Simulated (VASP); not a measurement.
# BeSnP2 (I-42d) in VASP: single point with PBEsol

Aim: the single point of BeSnP2 with PBEsol.

All numbers are computed with VASP 6.6.1; they aren't measurements. Logs are shortened: lines on timing, memory, paths and dates and some standing lists are left out, and cuts for length are marked.

**1. Starting point**

It takes space group I-42d (No. 122, tetragonal). Conventional cell: a = 5.373 Å, b = 5.373 Å, c = 10.820 Å, α = 90.00°, β = 90.00°, γ = 90.00°. Be (site symmetry -4) is surrounded by 4 P at 2.17 Å. Sn (site symmetry -4) has 4 P at 2.51 Å as nearest neighbours. P (site symmetry 2) has 2 Be at 2.17 Å as nearest neighbours.

The cell comes from a database or a generator and needn't be the stable form of this composition.

**2. Single point, PBEsol**

The input, INCAR:

```
SYSTEM = BeSnP2
  ALGO = Normal
  EDIFF = 1E-7
  ENCUT = 520
  GGA = PS
  ISIF = 2
  ISMEAR = 0
  LASPH = .TRUE.
  LCHARG = .FALSE.
  LREAL = .FALSE.
  LWAVE = .FALSE.
  NBANDS = 36
  NELM = 60
  PREC = Accurate
  SIGMA = 0.02
```

The input, KPOINTS:

```
k-points
0
G
  8 8 8
  0 0 0
```

The input, POSCAR:

```
BeSnP2
1.0
   -2.6862993036      2.6862993036      5.4102047104
    2.6862993036     -2.6862993036      5.4102047104
    2.6862993036      2.6862993036     -5.4102047104
Be Sn P
2 2 4
Direct
    0.2500000000      0.7500000000      0.5000000000
    0.5000000000      0.5000000000      0.0000000000
    0.7500000000      0.2500000000      0.5000000000
    0.0000000000      0.0000000000      0.0000000000
    0.5697815646      0.6250000000      0.4447815646
    0.8750000000      0.4302184354      0.0552184354
    0.3750000000      0.8197815646      0.9447815646
    0.1802184354      0.1250000000      0.5552184354
```

Potentials or basis: VASP PAW PBE potentials, release 64 (Be, Sn_d, P).

Started as:

```sh
$ cat potpaw_PBE.64/Be/POTCAR potpaw_PBE.64/Sn_d/POTCAR potpaw_PBE.64/P/POTCAR > POTCAR
$ mpirun -np 1 vasp_std > vasp.out
```

OUTCAR:

```text
SYSTEM = BeSnP2
   EDIFF = 1E-7
   ENCUT = 520
   GGA = PS
   ISIF = 2
   ISMEAR = 0
   LASPH = .TRUE.
   LREAL = .FALSE.
   NELM = 60
   PREC = Accurate

 ion  position               nearest neighbor table
   1  0.250  0.750  0.500-   6 2.17   5 2.17   7 2.17   8 2.17
   2  0.500  0.500  0.000-   8 2.17   6 2.17   7 2.17   5 2.17
   3  0.750  0.250  0.500-   6 2.51   5 2.51   8 2.51   7 2.51
   4  0.000  0.000  0.000-   8 2.51   7 2.51   6 2.51   5 2.51
   5  0.570  0.625  0.445-   1 2.17   2 2.17   3 2.51   4 2.51
   6  0.875  0.430  0.055-   1 2.17   2 2.17   3 2.51   4 2.51
   7  0.375  0.820  0.945-   1 2.17   2 2.17   4 2.51   3 2.51
   8  0.180  0.125  0.555-   2 2.17   1 2.17   4 2.51   3 2.51

  LATTYP: Found a body centered tetragonal cell.
 ALAT       =     5.3725986072
 C/A-ratio  =     2.0139992231

  Lattice vectors:

 A1 = (  -2.6862993036,   2.6862993036,   5.4102047104)
 A2 = (   2.6862993036,  -2.6862993036,   5.4102047104)
 A3 = (   2.6862993036,   2.6862993036,  -5.4102047104)

Analysis of symmetry for initial positions (statically):
=====================================================================
 Subroutine PRICEL returns:
 Original cell was already a primitive cell.

 Routine SETGRP: Setting up the symmetry group for a
 body centered tetragonal supercell.

 Subroutine GETGRP returns: Found  8 space group operations
 (whereof  4 operations were pure point group operations)
 out of a pool of 16 trial point group operations.

The static configuration has the point symmetry S_4 .
 The point group associated with its full space group is D_2d.

Analysis of symmetry for dynamics (positions and initial velocities):
=====================================================================
 Subroutine PRICEL returns:
 Original cell was already a primitive cell.

 Routine SETGRP: Setting up the symmetry group for a
 body centered tetragonal supercell.

 Subroutine GETGRP returns: Found  8 space group operations
 (whereof  4 operations were pure point group operations)
 out of a pool of 16 trial point group operations.

The dynamic configuration has the point symmetry S_4 .
 The point group associated with its full space group is D_2d.

 Subroutine INISYM returns: Found  8 space group operations
 (whereof  4 operations are pure point group operations),
 and found     1 'primitive' translations

----------------------------------------------------------------------------------------

                                     Primitive cell

  volume of cell :     156.1646

  direct lattice vectors                    reciprocal lattice vectors
    -2.686299304  2.686299304  5.410204710     0.000000000  0.186129669  0.092417945
     2.686299304 -2.686299304  5.410204710     0.186129669  0.000000000  0.092417945
     2.686299304  2.686299304 -5.410204710     0.186129669  0.186129669  0.000000000

  length of vectors
     6.610803499  6.610803499  6.610803499     0.207810804  0.207810804  0.263227102

  position of ions in fractional coordinates (direct lattice)
     0.250000000  0.750000000  0.500000000
     0.500000000  0.500000000  0.000000000
     0.750000000  0.250000000  0.500000000
     0.000000000  0.000000000  0.000000000
     0.569781565  0.625000000  0.444781565
     0.875000000  0.430218435  0.055218435
     0.375000000  0.819781565  0.944781565
     0.180218435  0.125000000  0.555218435

  ion indices of the primitive-cell ions
   primitive index   ion index
                 1           1
                 2           2
                 3           3
                 4           4
                 5           5
                 6           6
                 7           7
                 8           8

----------------------------------------------------------------------------------------

 KPOINTS: k-points

Automatic generation of k-mesh.
 Grid dimensions read from file:
 generate k-points for:    8    8    8

 Generating k-lattice:

  Cartesian coordinates                     Fractional coordinates (reciprocal lattice)
     0.000000000  0.023266209  0.011552243     0.125000000  0.000000000 -0.000000000
     0.023266209  0.000000000  0.011552243     0.000000000  0.125000000 -0.000000000
     0.023266209  0.023266209  0.000000000     0.000000000  0.000000000  0.125000000

  Length of vectors
     0.025976350  0.025976350  0.032903388

  Shift w.r.t. Gamma in fractional coordinates (k-lattice)
     0.000000000  0.000000000  0.000000000

 Subroutine IBZKPT returns following result:
 ===========================================

 Found     59 irreducible k-points:

 Following reciprocal coordinates:
            Coordinates               Weight
  0.000000  0.000000  0.000000      1.000000
  0.125000  0.000000 -0.000000      8.000000
  0.250000  0.000000 -0.000000      8.000000
  0.375000  0.000000 -0.000000      8.000000
  0.500000  0.000000 -0.000000      4.000000
  0.125000  0.125000 -0.000000      8.000000
[... 16 lines left out ...]
  0.250000  0.125000  0.125000     16.000000
  0.375000  0.125000  0.125000      8.000000
 [... further k-points ...]
   k-points           NKPTS =     59   k-points in BZ     NKDIM =     59   number of bands    NBANDS=     36
   number of dos      NEDOS =    301   number of ions     NIONS =      8
   total plane-waves  NPLWV = 125000
   dimension x,y,z NGX =    50 NGY =   50 NGZ =   50
   dimension x,y,z NGXF=   100 NGYF=  100 NGZF=  100
   ions per type =               2   2   4
   NGX,Y,Z   is equivalent  to a cutoff of  12.57, 12.57, 12.57 a.u.
   NGXF,Y,Z  is equivalent  to a cutoff of  25.15, 25.15, 25.15 a.u.
 SYSTEM =  BeSnP2
   PREC   = accura    normal or accurate (medium, high low for compatibility)
   ISTART =      0    job   : 0-new  1-cont  2-samecut
   ICHARG =      2    charge: 1-file 2-atom 10-const
   ISPIN  =      1    spin polarized calculation?
   LNONCOLLINEAR =      F non collinear calculations
   LSORBIT =      F    spin-orbit coupling
   LASPH  =      T    aspherical Exc in radial PAW
   ENCUT  =  520.0 eV  38.22 Ry    6.18 a.u.  12.29 12.29 12.29*2*pi/ulx,y,z
   NELM   =     60;   NELMIN=  2; NELMDL= -5     # of ELM steps
   EDIFF  = 0.1E-06   stopping-criterion for ELM
   LREAL  =      F    real-space projection
   EDIFFG = 0.1E-05   stopping-criterion for IOM
   NSW    =      0    number of steps for IOM
   IBRION =     -1    ionic relax: 0-MD 1-quasi-New 2-CG
   NFREE  =      0    steps in history (QN), initial steepest desc. (CG)
   ISIF   =      2    stress and relaxation
   ISYM   =      2    0-nonsym 1-usesym 2-fastsym
   POTIM  = 0.5000    time-step for ionic-motion
   TEBEG  =    0.0;   TEEND  =   0.0 temperature during run
   PSTRESS=    0.0 pullay stress
   NELECT =      52.0000    total number of electrons
   NUPDOWN=      -1.0000    fix difference up-down
   EMIN   =  10.00;   EMAX   =-10.00  energy-range for DOS
   EFERMI =   0.00;   METHOD = LEGACY
   ISMEAR =     0;   SIGMA  =   0.02  broadening in eV -4-tet -1-fermi 0-gaus
   EFERMI_NEDOS =   21; number of points for ismear=-14 and -15
   IALGO  =     38    algorithm
   IMIX   =      4    mixing-type and parameters
     AMIX     =   0.40;   BMIX     =  1.00
     AMIX_MAG =   1.60;   BMIX_MAG =  1.00
  volume/ion in A,a.u.               =      19.52       131.73
  Fermi-wavevector in a.u.,A,eV,Ry     =   1.134702  2.144276 17.518160  1.287548
  Thomas-Fermi vector in A             =   2.271406
   LORBIT       =      0    0 simple, 1 ext, 2 COOP (PROOUT), +10 PAW based schemes
   GGA     = PS    functional components
   LHFCALC =     F    Hartree Fock is set to
   AEXX    =    0.0000 exact exchange contribution
   IVDW    =     0    specifies the selected vdW correction
   LEPSILON=     F    determine dielectric tensor
   LRPA    =     F    only Hartree local field effects (RPA)
 non-spin polarized calculation
 Gauss-broadening in eV      SIGMA  =   0.02
  energy-cutoff  :      520.00
  volume of cell :      156.16
 maximum number of plane-waves:      4238
 NGX is ok and might be reduce to    50
   NGX = 25   NGY = 25   NGZ = 25

 number of electron      51.9999999 magnetization

 Free energy of the ion-electron system (eV)
  ---------------------------------------------------
  ext. energy  EPLUGINS =         0.00000000
  ---------------------------------------------------
  free energy    TOTEN  =       -41.32990509 eV

  energy without entropy =      -41.32990509  energy(sigma->0) =      -41.32990509

 E-fermi :   5.9382     XC(G=0):  -9.8372

 val. band max:        5.8353525841   @ k =   0.0000   0.0000   0.0000
 cond. band min:       6.6334204944   @ k =  -0.2500  -0.2500   0.2500
 fundamental gap:      0.7980679103
 Fermi energy:         5.9381511849

 k-point     1 :       0.0000    0.0000    0.0000
  band No.  band energies     occupation
      1     -15.6302      2.00000
      2     -15.6302      2.00000
      3     -15.6264      2.00000
      4     -15.5988      2.00000
      5     -15.5886      2.00000
      6     -15.5886      2.00000
[... 28 lines left out ...]
     35      11.4494      0.00000
     36      11.4664      0.00000

 k-point     2 :       0.1250    0.0000   -0.0000
  band No.  band energies     occupation
      1     -15.6320      2.00000
      2     -15.6292      2.00000
      3     -15.6251      2.00000
      4     -15.5999      2.00000
      5     -15.5905      2.00000
      6     -15.5873      2.00000
[... 28 lines left out ...]
     35      10.9767      0.00000
     36      11.3659      0.00000

 k-point     3 :       0.2500    0.0000   -0.0000
  band No.  band energies     occupation
      1     -15.6345      2.00000
      2     -15.6267      2.00000
      3     -15.6236      2.00000
      4     -15.6017      2.00000
      5     -15.5952      2.00000
      6     -15.5847      2.00000
[... 28 lines left out ...]
     35      11.0192      0.00000
     36      11.3737      0.00000

 k-point     4 :       0.3750    0.0000   -0.0000
  band No.  band energies     occupation
      1     -15.6364      2.00000
      2     -15.6242      2.00000
      3     -15.6219      2.00000
      4     -15.6030      2.00000
      5     -15.6004      2.00000
      6     -15.5827      2.00000
[... 28 lines left out ...]
     35      11.1296      0.00000
     36      11.3531      0.00000

 k-point     5 :       0.5000    0.0000   -0.0000
  band No.  band energies     occupation
      1     -15.6370      2.00000
      2     -15.6238      2.00000
      3     -15.6202      2.00000
      4     -15.6042      2.00000
      5     -15.6023      2.00000
      6     -15.5819      2.00000
[... 655 lines left out ...]
 k-point    22 :       0.1250    0.1250    0.1250
  band No.  band energies     occupation
      1     -15.6304      2.00000
      2     -15.6293      2.00000
      3     -15.6204      2.00000
      4     -15.6042      2.00000
      5     -15.5939      2.00000
      6     -15.5919      2.00000
[... 28 lines left out ...]
     35      11.1351      0.00000
     36      11.3120      0.00000

 k-point    23 :       0.2500    0.1250    0.1250
  band No.  band energies     occupation
      1     -15.6318      2.00000
      2     -15.6264      2.00000
      3     -15.6198      2.00000
      4     -15.6047      2.00000
      5     -15.5988      2.00000
      6     -15.5911      2.00000
[... 28 lines left out ...]
     35      11.1465      0.00000
     36      11.6796      0.00000

 k-point    24 :       0.3750    0.1250    0.1250
  band No.  band energies     occupation
      1     -15.6325      2.00000
      2     -15.6247      2.00000
      3     -15.6193      2.00000
      4     -15.6045      2.00000
      5     -15.6019      2.00000
      6     -15.5906      2.00000
[... 28 lines left out ...]
     35      11.1572      0.00000
     36      11.1582      0.00000

 [... further k-points ...]
[... 5 lines left out ...]
  --------------------------------------------------------------------------------------
  -------------------------------------------------------------------------------------
  Total       -0.0019586     -0.0019586      0.0110192      0.0000000     -0.0000000      0.0000000
  in kB       -0.0200945     -0.0200945      0.1130517      0.0000000     -0.0000000      0.0000000
  external PRESSURE =       0.0242876 kB  Pullay stress =       0.0000000 kB

 VOLUME and BASIS-vectors are now :
 -----------------------------------------------------------------------------
  energy-cutoff  :      520.00
  volume of cell :      156.16
      direct lattice vectors                 reciprocal lattice vectors
    -2.686299304  2.686299304  5.410204710     0.000000000  0.186129669  0.092417945
     2.686299304 -2.686299304  5.410204710     0.186129669  0.000000000  0.092417945
     2.686299304  2.686299304 -5.410204710     0.186129669  0.186129669  0.000000000

 POSITION                                       TOTAL-FORCE (eV/Angst)
 -----------------------------------------------------------------------------------
      2.68630      0.00000      2.70510        -0.000000      0.000000     -0.000000
      0.00000      0.00000      5.41020        -0.000000      0.000000      0.000000
      0.00000      2.68630      2.70510        -0.000000      0.000000      0.000000
      0.00000      0.00000      0.00000        -0.000000      0.000000     -0.000000
      1.34315      1.04648      4.05765         0.000000      0.019302     -0.000000
     -1.04648      1.34315      6.76276        -0.019302      0.000000     -0.000000
      3.73278      1.34315      1.35255         0.019302      0.000000     -0.000000
      1.34315      1.63982     -1.35255         0.000000     -0.019302     -0.000000
 -----------------------------------------------------------------------------------
    total drift:                               -0.000001     -0.000001     -0.000001

  FREE ENERGIE OF THE ION-ELECTRON SYSTEM (eV)
  ---------------------------------------------------
  free  energy   TOTEN  =       -41.3299050941 eV

  energy  without entropy=      -41.3299050941  energy(sigma->0) =      -41.32990509
```

It took 6.5 min on 1 thread of Intel Xeon Platinum 8488C (Sapphire Rapids), shared host; peak memory 0.51 GiB.

What came out:

```
Free energy            : -41.3299 eV
Pressure               : 0.0 GPa
Largest force          : 0.019 eV/Å
Band gap on the k mesh : 0.80 eV, indirect (least direct gap 0.97 eV)
```

Forces in eV/Å, atoms in the order of the input:
```
Be   0.000  0.000  0.000
Be   0.000  0.000  0.000
Sn   0.000  0.000  0.000
Sn   0.000  0.000  0.000
P    0.000  0.019  0.000
P   -0.019  0.000  0.000
P    0.019  0.000  0.000
P    0.000 -0.019  0.000
```

Caveat: the PAW data sets were made with another functional, which shifts forces and pressure a little; spin-orbit coupling is left out, which moves the levels of the heavy elements.
